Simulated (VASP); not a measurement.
Crystal: Ca3PbO.

```
Pb Ca O
1.0
     4.84700    0.00000    0.00000
     0.00000    4.84700    0.00000
     0.00000    0.00000    4.84700
Pb Ca O
1 3 1
Direct
  0.00000 0.00000 0.00000
  0.50000 0.50000 0.00000
  0.50000 0.00000 0.50000
  0.00000 0.50000 0.50000
  0.50000 0.50000 0.50000
```

| Property | Result |
| --- | --- |
| Program | VASP 6.6.1 |
| Task | relaxation of cell and atoms |
| Functional | vdW-DF2 |
| Potentials or basis | VASP PAW PBE potentials, release 64 (Pb_d, Ca_sv, O) |
| Cutoff | 600 eV |
| k mesh | 6 × 6 × 6 |
| Occupations | fermi-dirac, width 0.05 eV |
| Spin | no spin polarisation |

At the start: pressure 2.9 GPa; volume 22.77 Å³/atom.

Problem. Where does the relaxation end?

Solution. Over 3 steps the energy falls by 10.2 meV/atom and the volume is 23.96 Å³/atom (+5.2 %); space group Pm-3m (No. 221, to 0.05 Å).

The path:
| step | energy change (eV) | largest force (eV/Å) | pressure (GPa) | volume (Å³) |
| --- | --- | --- | --- | --- |
| 1 | 0.0000 | 0.0000 | 2.87 | 113.87 |
| 2 | -0.0499 | 0.0000 | -0.40 | 120.73 |
| 3 | -0.0510 | 0.0000 | 0.02 | 119.78 |

Final structure:
```yaml
crystal:
  lattice:
    - [4.92943, 0.00000, 0.00000]
    - [0.00000, 4.92943, 0.00000]
    - [0.00000, 0.00000, 4.92943]
  atoms:
    - { symbol: Pb, position: [0.00000, 0.00000, 0.00000] }
    - { symbol: Ca, position: [0.50000, 0.50000, 0.00000] }
    - { symbol: Ca, position: [0.50000, 0.00000, 0.50000] }
    - { symbol: Ca, position: [0.00000, 0.50000, 0.50000] }
    - { symbol: O, position: [0.50000, 0.50000, 0.50000] }
```

Caveat: the PAW data sets were made with another functional, which shifts forces and pressure a little.

Run time: the vdW-DF2 cell relaxation behind this (5 atoms in its input) took 7.8 min on one MPI rank of Intel Xeon 6975P-C (Granite Rapids). The command was `mpirun -np 1 vasp_std > vasp.out`. The host was shared with other jobs.
